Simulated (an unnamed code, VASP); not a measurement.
# Cross-check of BiPO4 (P2_1/m) between VASP and the unnamed code, part 2 of 2

One calculation is typed for both programs; each brings its own data sets. How far apart do they land? The cell is taken from a series of runs on this material, whose earlier steps may have relaxed, scaled, displaced or heated it; both programs get it as it stands.

VASP 6.6.1 and the unnamed code.

So far: The structure; VASP: single point, PBE0 form with 23.2 % exact exchange.

### 3. The unnamed code: single point, PBE0 form with 23.2 % exact exchange

Level of this step: the unnamed code beside VASP: Kohn-Sham DFT, plane waves, PBE0 form with 23.2 % exact exchange (unnamed code).

The unnamed code runs on its default PAW (the set named soft_2) files.

The same cell, functional and mesh now go to the unnamed code.

input.yaml reads:

```yaml
crystal:
  lattice:
    - [-5.15168027, 7.19842271, 4.73469061]
    - [4.29222666, -7.19842271, 4.68665304]
    - [5.15168027, 7.19842271, -4.73469061]
  atoms:
    - { symbol: Bi, position: [0.4391769685262, 0.138861726226, 0.4496847576998] }
    - { symbol: Bi, position: [0.4391769685262, 0.638861726226, 0.9496847576998] }
    - { symbol: Bi, position: [0.9391769685262, 0.138861726226, 0.9496847576998] }
    - { symbol: Bi, position: [0.9391769685262, 0.638861726226, 0.4496847576998] }
    - { symbol: Bi, position: [0.06082303147376, 0.361138273774, 0.5503152423002] }
    - { symbol: Bi, position: [0.06082303147376, 0.861138273774, 0.05031524230019] }
    - { symbol: Bi, position: [0.5608230314738, 0.361138273774, 0.05031524230019] }
    - { symbol: Bi, position: [0.5608230314738, 0.861138273774, 0.5503152423002] }
    - { symbol: P, position: [0.1923808050433, 0.1590546709244, 0.7166738658811] }
    - { symbol: P, position: [0.1923808050433, 0.6590546709244, 0.2166738658811] }
    - { symbol: P, position: [0.6923808050433, 0.1590546709244, 0.2166738658811] }
    - { symbol: P, position: [0.6923808050433, 0.6590546709244, 0.7166738658811] }
    - { symbol: P, position: [0.3076191949567, 0.3409453290756, 0.2833261341189] }
    - { symbol: P, position: [0.3076191949567, 0.8409453290756, 0.7833261341189] }
    - { symbol: P, position: [0.8076191949567, 0.3409453290756, 0.7833261341189] }
    - { symbol: P, position: [0.8076191949567, 0.8409453290756, 0.2833261341189] }
    - { symbol: O, position: [0.1896554259757, 0.3097217794843, 0.7021130232153] }
    - { symbol: O, position: [0.1896554259757, 0.8097217794843, 0.2021130232153] }
    - { symbol: O, position: [0.6896554259757, 0.3097217794843, 0.2021130232153] }
    - { symbol: O, position: [0.6896554259757, 0.8097217794843, 0.7021130232153] }
    - { symbol: O, position: [0.4637967664262, 0.4652435400726, 0.2514467736465] }
    - { symbol: O, position: [0.4637967664262, 0.9652435400726, 0.7514467736465] }
    - { symbol: O, position: [0.9637967664262, 0.4652435400726, 0.7514467736465] }
    - { symbol: O, position: [0.9637967664262, 0.9652435400726, 0.2514467736465] }
    - { symbol: O, position: [0.142391243731, 0.1902782205157, 0.1299336464914] }
    - { symbol: O, position: [0.142391243731, 0.6902782205157, 0.6299336464914] }
    - { symbol: O, position: [0.642391243731, 0.1902782205157, 0.6299336464914] }
    - { symbol: O, position: [0.642391243731, 0.6902782205157, 0.1299336464914] }
    - { symbol: O, position: [0.3103445740243, 0.1902782205157, 0.2978869767847] }
    - { symbol: O, position: [0.3103445740243, 0.6902782205157, 0.7978869767847] }
    - { symbol: O, position: [0.8103445740243, 0.1902782205157, 0.7978869767847] }
    - { symbol: O, position: [0.8103445740243, 0.6902782205157, 0.2978869767847] }
    - { symbol: O, position: [0.357608756269, 0.3097217794843, 0.8700663535086] }
    - { symbol: O, position: [0.357608756269, 0.8097217794843, 0.3700663535086] }
    - { symbol: O, position: [0.857608756269, 0.3097217794843, 0.3700663535086] }
    - { symbol: O, position: [0.857608756269, 0.8097217794843, 0.8700663535086] }
    - { symbol: O, position: [0.03620323357385, 0.03475645992738, 0.7485532263535] }
    - { symbol: O, position: [0.03620323357385, 0.5347564599274, 0.2485532263535] }
    - { symbol: O, position: [0.5362032335738, 0.03475645992738, 0.2485532263535] }
    - { symbol: O, position: [0.5362032335738, 0.5347564599274, 0.7485532263535] }
    - { symbol: O, position: [0.1896399860069, -0.005257113616323, 0.5551029003768] }
    - { symbol: O, position: [0.1896399860069, 0.4947428863837, 0.0551029003768] }
    - { symbol: O, position: [0.6896399860069, -0.005257113616324, 0.0551029003768] }
    - { symbol: O, position: [0.6896399860069, 0.4947428863837, 0.5551029003768] }
    - { symbol: O, position: [0.3103600139931, 0.5052571136163, 0.4448970996232] }
    - { symbol: O, position: [0.3103600139931, 1.005257113616, 0.9448970996232] }
    - { symbol: O, position: [0.8103600139931, 0.5052571136163, 0.9448970996232] }
    - { symbol: O, position: [0.8103600139931, 1.005257113616, 0.4448970996232] }
basis:
  ecutwfc: 420.0
  ecutrho_ratio: 4
  xc_grid: 2
  fft_grid_basis: typed
  precision: f64
kpoints:
  mp_grid: { grid: [1, 1, 1] }
hamiltonian:
  xc: { preset: pbe0, exx: 0.232 }
  pseudopotentials: { kind: paw }
scf:
  max_iter: 60
  occupations: { method: fixed }
output:
  forces: true
checkpoint:
  write: "../host.hyb.run"
  compress: false
  write_wavefunctions: true
  write_every: 100000
```

The run is started by

```bash
$ dft run input.yaml --threads 8 --pin off --max-ram 17899MiB --backend cpu --events-out ev --progress --plain --runs-dir out
```

Numbers of over 12 decimals in the logs are rounded to 6 here.

What it wrote:

```text
Engine: dft, aarch64-unknown-linux-gnu
Pseudopotentials: kind: paw
Pseudopotential: Bi, paw, valence charge 15, recommended cutoff 420 eV (normal), Bi.paw
Pseudopotential: P, paw, valence charge 5, recommended cutoff 420 eV (normal), P.paw
Pseudopotential: O, paw, valence charge 6, recommended cutoff 420 eV (normal), O.paw
Functional definition: unnamed
  parameter a_1 = 0.232
  exchange = (1 - a_1)*pbe_x + a_1*exact_x
  correlation = pbe_c
davidson cushion auto → on  (no smearing: the cushion is to keep the highest requested band from converging to the state above it; pin scf.eigensolver.cushion to override)
Crystal: 48 atoms, lattice volume = 640.177 Å³
Basis set: ecut = 420 eV, 12487 PW (Γ), exchange–correlation on 144×144×144 points (8 copies of the dense FFT grid, shifted against one another)
Bands: 224, of which v1, the nominal top of the filled ones, is band 176 counted from 1 (175 counted from 0)
Symmetry: 16 space group operations
Space group: P21/m (ITA 11), of the structure as read, at distance tolerance 8.6e-5 Å
k-points: 1
Non-local potential: Bi, projectors of the file, l = 0: 2, l = 1: 2, l = 2: 2, l = 3: 2
Non-local potential: P, projectors of the file, l = 0: 2, l = 1: 2, l = 2: 2
Non-local potential: O, projectors of the file, l = 0: 2, l = 1: 2, l = 2: 1
PAW form: soft (Blöchl's): semilocal exchange-correlation on the pseudo side does not see the compensation charge
PAW frozen core: Bi, regenerated for the run's functional, and the local potential with it (the file was generated under x = pbe(κ = 0.804, μ = 0.219515), c = pbe(β = 0.066725))
PAW frozen core: P, regenerated for the run's functional, and the local potential with it (the file was generated under x = pbe(κ = 0.804, μ = 0.219515), c = pbe(β = 0.066725))
PAW frozen core: O, regenerated for the run's functional, and the local potential with it (the file was generated under x = pbe(κ = 0.804, μ = 0.219515), c = pbe(β = 0.066725))
PAW one-centre angular grid: Bi, 590 points (default); XC on 64 Gauss nodes
PAW one-centre angular grid: P, 110 points (default); XC on 64 Gauss nodes
PAW one-centre angular grid: O, 110 points (default); XC on 64 Gauss nodes
Initial density: superposition of atomic densities (neutral atoms: chi_scale 0, normalization atom), corrected by the library's trained network
Initial wavefunctions: pseudopotential atomic-orbital guess
Functional: x = pbe(κ = 0.804, μ = 0.219515), c = pbe(β = 0.066725), warm-up for x = 0.768 pbe(κ = 0.804, μ = 0.219515) + 0.232 exact, c = pbe(β = 0.066725)
SCF iter   1: F=—  HF=-123387.775371 eV  |F-HF|=—  |Δ(HF+E_count)|=         —  Δρ=2.53e-3  dr2=1.81e-2  ethr=1.77e-3  ⟨swp⟩=12.0  Hψ=1107  notcnv=0
preconditioner: auto → none  [insulator: Δε(μ)=4.398 eV  Ē_g=18.163 eV  n_scr=160 (ndim 8)  ℏωp=27.5 eV  f_vac=0.088]
SCF iter   2: F=—  HF=-123387.807922 eV  |F-HF|=—  |Δ(HF+E_count)|=   3.26e-2  Δρ=1.53e-3  dr2=7.64e-3  ethr=5.13e-6  ⟨swp⟩=7.0  Hψ=920  notcnv=0
SCF iter   3: F=-123387.809584 eV  HF=-123387.808228 eV  |F-HF|=1.36e-3  |Δ(HF+E_count)|=   3.06e-4  Δρ=7.11e-4  dr2=1.02e-3  ethr=2.17e-6  ⟨swp⟩=4.0  Hψ=572  notcnv=0
SCF 1 stopped early in 3 iterations: F = -123387.809584 eV  dr2 = 1.02e-3
  greatest PAW one-centre occupation: 0.992 electrons in one spin orbital (limit 2), on the Bi atom at site 7 (counted from 0), in its partial waves of l = 2
Initial density: handed on by an earlier stage of this run
Initial wavefunctions: those handed on with the density
Functional: x = 0.768 pbe(κ = 0.804, μ = 0.219515) + 0.232 exact, c = pbe(β = 0.066725)
Frozen-core exchange: fock
SCF iter   1: F=—  HF=-123394.403914 eV  |F-HF|=—  |Δ(HF+E_count)|=         —  Δρ=7.77e-3  dr2=3.49e-1  ethr=2.90e-6  ⟨swp⟩=9.0  Hψ=1187  notcnv=0
preconditioner: auto → none  [insulator: Δε(μ)=6.313 eV  Ē_g=21.172 eV  n_scr=160 (ndim 8)  ℏωp=27.5 eV  f_vac=0.088]
SCF iter   2: F=—  HF=-123394.297268 eV  |F-HF|=—  |Δ(HF+E_count)|=   1.07e-1  Δρ=4.54e-3  dr2=6.13e-2  ethr=2.90e-6  ⟨swp⟩=5.0  Hψ=883  notcnv=0
SCF iter   3: F=—  HF=-123394.421060 eV  |F-HF|=—  |Δ(HF+E_count)|=   1.24e-1  Δρ=2.23e-3  dr2=2.51e-2  ethr=2.90e-6  ⟨swp⟩=4.0  Hψ=701  notcnv=0
iter 4 solved again at ethr=2.78e-7 eV; its pass at ethr=2.90e-6 eV (dr2=9.79e-4 eV) is discarded
SCF iter   4: F=—  HF=-123394.413061 eV  |F-HF|=—  |Δ(HF+E_count)|=   8.00e-3  Δρ=4.62e-4  dr2=1.61e-3  ethr=2.78e-7  ⟨swp⟩=2.0  Hψ=1058  notcnv=0
SCF iter   5: F=—  HF=-123394.416216 eV  |F-HF|=—  |Δ(HF+E_count)|=   3.15e-3  Δρ=3.93e-4  dr2=8.83e-4  ethr=2.74e-7  ⟨swp⟩=6.0  Hψ=577  notcnv=0
SCF iter   6: F=-123394.415960 eV  HF=-123394.415966 eV  |F-HF|=6.04e-6  |Δ(HF+E_count)|=   2.50e-4  Δρ=6.89e-5  dr2=1.89e-5  ethr=2.31e-7  ⟨swp⟩=3.0  Hψ=614  notcnv=0
SCF 2 stopped early in 6 iterations: F = -123394.415960 eV  dr2 = 1.89e-5
  Residual-converged pass: ⟨swp⟩=5.0  Hψ=795  notcnv=0  max |occ|·‖R‖ = 6.7e-6 eV (tolerance 6.7e-6 eV)  dr2=1.96e-5  dr2_onsite=1.69e-6  max |Δocc| = 0.0e0
hybrid outer 1: dexx = +1.542e-1 eV, tail = 1.72e-4 eV
Frozen-core exchange: fock
SCF iter   1: F=—  HF=-123394.413887 eV  |F-HF|=—  |Δ(HF+E_count)|=         —  Δρ=5.76e-5  dr2=1.56e-5  ethr=2.44e-7  ⟨swp⟩=6.0  Hψ=542  notcnv=0
preconditioner: auto → none  [insulator: Δε(μ)=6.275 eV  Ē_g=21.166 eV  n_scr=160 (ndim 8)  ℏωp=27.5 eV  f_vac=0.094]
SCF iter   2: F=—  HF=-123394.413886 eV  |F-HF|=—  |Δ(HF+E_count)|=   3.14e-7  Δρ=2.03e-5  dr2=1.85e-6  ethr=4.04e-9  ⟨swp⟩=5.0  Hψ=747  notcnv=0
SCF iter   3: F=—  HF=-123394.413888 eV  |F-HF|=—  |Δ(HF+E_count)|=   2.00e-6  Δρ=1.04e-5  dr2=2.57e-7  ethr=4.52e-10  ⟨swp⟩=8.0  Hψ=742  notcnv=0
SCF iter   4: F=—  HF=-123394.413888 eV  |F-HF|=—  |Δ(HF+E_count)|=   6.17e-9  Δρ=5.20e-6  dr2=7.20e-8  ethr=6.37e-11  ⟨swp⟩=4.0  Hψ=528  notcnv=0
SCF iter   5: F=-123394.413888 eV  HF=-123394.413888 eV  |F-HF|=5.81e-8  |Δ(HF+E_count)|=   1.64e-7  Δρ=3.59e-6  dr2=6.65e-8  ethr=1.38e-11  ⟨swp⟩=10.0  Hψ=771  notcnv=0
SCF 3 converged in 5 iterations: F = -123394.413888 eV  dr2 = 6.65e-8
  Residual-converged pass: ⟨swp⟩=3.0  Hψ=482  notcnv=0  max |occ|·‖R‖ = 2.1e-6 eV (tolerance 2.2e-6 eV)  dr2=6.66e-8  dr2_onsite=4.07e-9  max |Δocc| = 0.0e0
hybrid outer 2: dexx = +2.934e-6 eV, tail = 1.50e-7 eV, Δε = 1.49e-3 eV (about 6.12e-5 eV left of the loop's levels), ΔF = 1.36e-3 eV/Å (tail 4.01e-4)
the search or the solves at the SCF's close may have found levels that the self-consistency loop had missed (the run counts none). By its estimate they hold under 1e-12 electrons; where the run keeps them, the occupations were computed again with them
hybrid SCF converged: 2 outer / 11 inner (+3 warm-up), last move |dexx| = 2.93e-6 eV, tail = 1.50e-7 eV
Stability not checked: this state was not tested for a lower state beside it, because the functional holds exact exchange (a hybrid, or Hartree-Fock), whose exchange loop this test does not read (fock_operator; see scf.lower_state_search)
Free energy (F): -123394.413888 eV
Frozen-core exchange: fock
Harris-Foulkes:  -123394.413888 eV  (|F-HF|=5.81e-8)
Internal energy: -123394.413888 eV  (E = F + TS)
E sigma→0 (E₀):  -123394.413888 eV
Fermi energy:    5.621045 eV
--- Per-component energies (eV) ---
  E_band       = -2066.927147
  E_kinetic    = 8745.737392
  E_local      = -25382.147064  (includes V_loc(G=0)·N_el)
  E_nonlocal   = 6286.693102
  E_hartree    = 8633.602507
  E_xc         = -3237.254248
  E_vxc        = -3710.156037  (∫ρ·V_xc dr)
  E_exx        = -1046.039137  (= α·E_x^exact, valence–valence)
  E_paw        = -94768.762635  (= ΣΔE_a)
  E_vpaw       = -3182.256457  (= ΣTr[D̂ρ^β])
  E_aug_tail   = 0.074890  (compensation charges beyond the density's cutoff)
  E_ewald      = -22626.445707
  E_core_change = 0.127012  (= ΣΔE_core)
  E_smearing   = -0.000000  (= −TS)
  E_closure    = -0.000000  (closes the sum)
  Σ components = -123394.413888   (vs F -123394.413888, Δ=0.00e0)
--- Forces (eV/Å), atoms counted from 1 ---
  atom   1  Bi     0.00007662     0.00000000     0.00105703
  atom   2  Bi     0.00007662     0.00000000     0.00105703
  atom   3  Bi     0.00007662     0.00000000     0.00105703
  atom   4  Bi     0.00007662     0.00000000     0.00105703
  atom   5  Bi    -0.00007662    -0.00000000    -0.00105703
  atom   6  Bi    -0.00007662    -0.00000000    -0.00105703
  atom   7  Bi    -0.00007662    -0.00000000    -0.00105703
  atom   8  Bi    -0.00007662    -0.00000000    -0.00105703
  atom   9  P     -0.00300177    -0.00000000     0.01262576
  atom  10  P     -0.00300177    -0.00000000     0.01262576
  atom  11  P     -0.00300177    -0.00000000     0.01262576
  atom  12  P     -0.00300177    -0.00000000     0.01262576
  atom  13  P      0.00300177     0.00000000    -0.01262576
  atom  14  P      0.00300177     0.00000000    -0.01262576
  atom  15  P      0.00300177     0.00000000    -0.01262576
  atom  16  P      0.00300177     0.00000000    -0.01262576
  atom  17  O      0.00255164    -0.00123325    -0.00453047
  atom  18  O      0.00255164    -0.00123325    -0.00453047
  atom  19  O      0.00255164    -0.00123325    -0.00453047
  atom  20  O      0.00255164    -0.00123325    -0.00453047
  atom  21  O     -0.00563619    -0.00000000     0.00033949
  atom  22  O     -0.00563619    -0.00000000     0.00033949
  atom  23  O     -0.00563619    -0.00000000     0.00033949
  atom  24  O     -0.00563619    -0.00000000     0.00033949
[...]
atom  41  O      0.00095933     0.00000000    -0.00567174
  atom  42  O      0.00095933     0.00000000    -0.00567174
  atom  43  O      0.00095933     0.00000000    -0.00567174
  atom  44  O      0.00095933     0.00000000    -0.00567174
  atom  45  O     -0.00095933    -0.00000000     0.00567174
  atom  46  O     -0.00095933    -0.00000000     0.00567174
  atom  47  O     -0.00095933    -0.00000000     0.00567174
  atom  48  O     -0.00095933    -0.00000000     0.00567174
  max |Σ_I F_I| component: 1.95e-18 eV/Å
--- Band table (eV) ---
  k-point 0: bands = [... 172 lower, 5.2827, 5.2827, 5.6210, 5.6210, 11.8965, 11.8965, 11.9216, 11.9216, ... 23 higher]
  guard bands above this table: 21 of the run's 224 bands. The solve was not asked for them (output.publish_guard_bands: true or output.eigenvalues: true publishes all)
```

The job ended after 31 s (8 threads of Arm Neoverse V2, shared host; peak memory 1.7 GiB).

### 4. Comparison

Known differences besides the potentials themselves: exact exchange at q = 0 is treated differently, which shows on coarse meshes; VASP keeps PBE cores, the unnamed code makes them for the functional; fixed occupations in the unnamed code, narrow Gaussian smearing in VASP; the cutoff is 420 eV in the unnamed code and 520 eV in VASP (PREC = Accurate, projectors in real space); VASP takes a coarser grid for exact exchange (PRECFOCK = Fast). Total energies have different zeros and are not compared.

Both answers:

```tsv
quantity	unnamed code	VASP	difference
gap on the k mesh (eV)	6.275	6.368	-0.093
```

Forces on 7 of the 48 atoms, those with the largest forces and the largest differences (eV/Å; atoms numbered as in POSCAR):

```tsv
atom	unnamed code x, y, z	VASP x, y, z
O21	-0.006, 0.000, 0.000	0.068, 0.000, -0.145
O22	-0.006, 0.000, 0.000	0.068, 0.000, -0.145
O23	-0.006, 0.000, 0.000	0.068, 0.000, -0.145
O24	-0.006, 0.000, 0.000	0.068, 0.000, -0.145
O37	0.006, 0.000, 0.000	-0.068, 0.000, 0.145
O38	0.006, 0.000, 0.000	-0.068, 0.000, 0.145
O39	0.006, 0.000, 0.000	-0.068, 0.000, 0.145
```

The forces differ by 64 meV/Å r.m.s., where the r.m.s. force is 0.004 eV/Å in the unnamed code and 0.063 eV/Å in VASP: the atoms lie near their places of rest in the unnamed code, so a percentage would say little (all taken over all components). A gap on the mesh is an upper bound, since the band edges may lie between its points; neither run holds spin-orbit coupling, which can move the band edges of a compound of Bi.

### 5. Outcome

```json
{
 "r.m.s. force difference (single point, PBE0 form with 23.2 % exact exchange)": "64 meV/Å",
 "difference in gap on the k mesh (single point, PBE0 form with 23.2 % exact exchange)": "-0.093 eV"
}
```

**Reading.** The r.m.s. force difference is 64 meV/Å (single point, PBE0 form with 23.2 % exact exchange), beyond the 12 meV/Å picked in this series as the mark of a large difference. By the marks of this series, far apart in the single point, PBE0 form with 23.2 % exact exchange pair: the r.m.s. force difference, 64 meV/Å and the difference in gap on the k mesh, -0.093 eV. What causes the difference of the single point, PBE0 form with 23.2 % exact exchange pair stays open here. Such differences can come from data sets, numerical settings and the points named under the comparisons, not from the functional's error against experiment.

[Lines on the potential files, build, host, timing and source positions are cut from VASP's logs without a mark.]

[Logs are printed without paths, hosts, clocks, repeated set-up lines and the standing remarks that a program may print on its own settings, such as how far it seeks lower states.]

[Hosts, paths, dates, database ids (printed as entryN), source tags and the programs' standing remarks are cut or masked in the printed files.]

[VASP runs that did not converge can be left out without a line of their own.]
